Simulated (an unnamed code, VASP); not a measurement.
# Cross-check of CaS between VASP and the unnamed code, part 2 of 2

Wanted: the spread between two codes on one cell, functional and k mesh.  The cell comes out of the VASP series on this material, whose earlier steps may have relaxed, scaled or displaced it; both programs get it as it stands.

VASP 6.6.1 and the unnamed code.

So far: The starting structure; the unnamed code: band structure, HSE06; VASP: band structure, HSE06.

## 3. VASP: band structure, HSE06 (continued)

Level of this step: HSE06; plane waves and PAW (Ca_sv, S) (VASP).

Numbers of over 12 decimals in the logs are rounded to 6 here.

From OUTCAR (step 3):

```text
ion  position               nearest neighbor table
   1  0.000  0.000  0.000-   2 2.84   2 2.84   2 2.84   2 2.84   2 2.84   2 2.84
   2  0.500  0.500  0.500-   1 2.84   1 2.84   1 2.84   1 2.84   1 2.84   1 2.84

  LATTYP: Found a face centered cubic cell.
 ALAT       =     5.6860000000

 Subroutine GETGRP returns: Found 48 space group operations
 (whereof 48 operations were pure point group operations)

The static configuration has the point symmetry O_h .

 Found      8 irreducible k-points:

   k-points           NKPTS =      8   k-points in BZ     NKDIM =     64   number of bands    NBANDS=     14

   dimension x,y,z NGX =    28 NGY =   28 NGZ =   28
   dimension x,y,z NGXF=    56 NGYF=   56 NGZF=   56

   ENCUT  =  400.0 eV  29.40 Ry    5.42 a.u.   6.56  6.56  6.56*2*pi/ulx,y,z

   NELECT =      16.0000    total number of electrons

 k-points in reciprocal lattice and weights: Automatic mesh
   0.00000000  0.00000000  0.00000000       0.016
   0.25000000  0.00000000  0.00000000       0.125
   0.50000000  0.00000000  0.00000000       0.062
   0.25000000  0.25000000  0.00000000       0.094
   0.50000000  0.25000000  0.00000000       0.375
  -0.25000000  0.25000000  0.00000000       0.188
   0.50000000  0.50000000  0.00000000       0.047
  -0.25000000  0.50000000  0.25000000       0.094

  exchange ACFDT corr.  =         0.00000000  see jH, gK, PRB 81, 115126

 average (electrostatic) potential at core
       1 -40.3457       2 -83.0667

 E-fermi :   2.2153

 k-point     1 :       0.0000    0.0000    0.0000
  band No.  band energies     occupation
    ...
      4     -19.5521      2.00000
      5     -10.4018      2.00000
      6       2.1249      2.00000
      7       2.1249      2.00000
      8       2.1249      2.00000
      9       7.3551      0.00000
     10       7.6232      0.00000
     11       7.6232      0.00000
     12       7.6232      0.00000
     13       8.2976      0.00000
    ...

 k-point     2 :       0.2500    0.0000    0.0000
  band No.  band energies     occupation
    ...
      4     -19.5578      2.00000
      5      -9.9675      2.00000
      6       0.1513      2.00000
      7       1.4267      2.00000
      8       1.4267      2.00000
      9       7.6080      0.00000
     10       8.5439      0.00000
     11       8.5439      0.00000
     12       9.6825      0.00000
     13       9.8411      0.00000
    ...

 k-point     3 :       0.5000    0.0000    0.0000
  band No.  band energies     occupation
    ...
      4     -19.5635      2.00000
      5      -9.4757      2.00000
      6      -1.2813      2.00000
      7       0.8933      2.00000
      8       0.8933      2.00000
      9       8.3356      0.00000
     10       9.8256      0.00000
     11      10.0654      0.00000
     12      10.0654      0.00000
     13      12.1896      0.00000
    ...

  Total        0.1879073      0.1879073      0.1879073     -0.0000000      0.0000000      0.0000000
  in kB        6.5507896      6.5507896      6.5507896     -0.0000000      0.0000000      0.0000000
  external PRESSURE =       6.5507896 kB  Pullay stress =       0.0000000 kB

  energy-cutoff  :      400.00
  volume of cell :       45.96
      direct lattice vectors                 reciprocal lattice vectors
     0.000000000  2.843000000  2.843000000    -0.175870559  0.175870559  0.175870559
     2.843000000  0.000000000  2.843000000     0.175870559 -0.175870559  0.175870559
     2.843000000  2.843000000  0.000000000     0.175870559  0.175870559 -0.175870559

 POSITION                                       TOTAL-FORCE (eV/Angst)
 -----------------------------------------------------------------------------------
      0.00000      0.00000      0.00000        -0.000000      0.000000      0.000000
      2.84300      2.84300      2.84300         0.000000     -0.000000      0.000000
 -----------------------------------------------------------------------------------
    total drift:                                0.000000      0.000000      0.000000

  FREE ENERGIE OF THE ION-ELECTRON SYSTEM (eV)
  ---------------------------------------------------
  free  energy   TOTEN  =       -11.6691925955 eV

  energy  without entropy=      -11.6691925955  energy(sigma->0) =      -11.66919260

 total charge
# of ion       s       p       d       tot
------------------------------------------
    1        2.029   5.863   0.206   8.099
    2        1.306   2.502   0.000   3.808
--------------------------------------------------
tot          3.335   8.366   0.206  11.907

[... 3 further parts left out ...]
```

The k-mesh is coarse for exact exchange; levels may shift by about 0.1 eV on a finer one. The PAW data sets were made with PBE, which is usual practice but a small mismatch for other functionals.

## 4. Comparison

Known differences besides the PAW data sets themselves: exact exchange at q = 0 is treated differently, which shows on coarse meshes; VASP keeps PBE cores, the unnamed code makes them for the functional; the cutoff is 420 eV in the unnamed code and 400 eV in VASP; VASP takes a coarser grid for exact exchange (PRECFOCK = Fast). Total energies have different zeros and are not compared.

The two programs side by side:

| quantity | unnamed code | VASP | difference |
| --- | --- | --- | --- |
| pressure (GPa) | 0.48 | 0.66 | -0.18 |
| gap over the path points (eV) | 3.419 | 3.411 | +0.008 |

Levels at points of the path, from each program's valence-band top (eV; 3 filled, then empty):

| k (reciprocal lattice) | unnamed code | VASP |
| --- | --- | --- |
| 0.000 0.000 0.000 | 0.00 0.00 0.00 5.24 5.50 5.50 | 0.00 0.00 0.00 5.23 5.50 5.50 |
| 0.500 0.000 0.500 | -2.56 -0.91 -0.91 3.42 7.16 7.17 | -2.56 -0.91 -0.91 3.41 7.16 7.18 |
| 0.500 0.214 0.714 | -2.13 -1.80 -1.65 5.59 6.75 7.38 | -2.13 -1.80 -1.66 5.59 6.75 7.38 |
| 0.411 0.339 0.750 | -2.25 -2.02 -1.20 4.99 7.59 7.76 | -2.25 -2.03 -1.20 4.99 7.60 7.77 |
| 0.161 0.161 0.321 | -1.97 -0.79 -0.73 5.74 6.18 6.41 | -1.97 -0.80 -0.73 5.74 6.18 6.41 |
| 0.214 0.214 0.214 | -1.60 -0.56 -0.56 5.44 6.19 6.19 | -1.61 -0.56 -0.56 5.44 6.20 6.20 |
| 0.554 0.393 0.554 | -3.11 -1.50 -1.21 6.19 7.24 7.89 | -3.11 -1.50 -1.21 6.20 7.24 7.91 |
| 0.589 0.250 0.661 | -2.25 -2.02 -1.20 4.99 7.59 7.76 | -2.25 -2.03 -1.20 4.99 7.60 7.77 |
| 0.500 0.286 0.714 | -2.16 -1.94 -1.55 6.18 6.20 7.52 | -2.16 -1.94 -1.55 6.18 6.20 7.52 |
| 0.500 0.500 0.500 | -3.40 -1.23 -1.23 6.21 7.69 7.93 | -3.41 -1.23 -1.23 6.21 7.70 7.94 |

Among the levels compared (up to four filled and three empty ones at each point), filled levels agree within 7 meV and empty ones within 14 meV.

## 5. Summary of results

```
difference in gap over the path points (band structure, HSE06) : 0.0078 eV
```

The difference in gap over the path points is 0.0078 eV (band structure, HSE06), within the 0.08 eV picked in this series as the mark of a large difference. How closely two codes agree says nothing of how well the functional describes the real material.

Run times and hardware (SCF and bands, HSE06, CaS, 2 atoms, k-mesh 4×4×4), on shared hosts:

| program | cutoff | hardware | wall time |
| --- | --- | --- | --- |
| VASP | 400 eV | 4 MPI ranks of AMD EPYC 9R45 (Zen 5) | not given |
| unnamed code | 420 eV | 4 threads of Arm Neoverse V2 | 9.7 s |

[Lines on the potential files, build, host, timing and source positions are cut from VASP's logs without a mark.]

[Logs are printed without paths, hosts, clocks, repeated set-up lines and the standing remarks that a program may print on its own settings, such as how far it seeks lower states.]

[Hosts, paths, dates, database ids (printed as entryN), source tags and the programs' standing remarks are cut or masked in the printed files.]
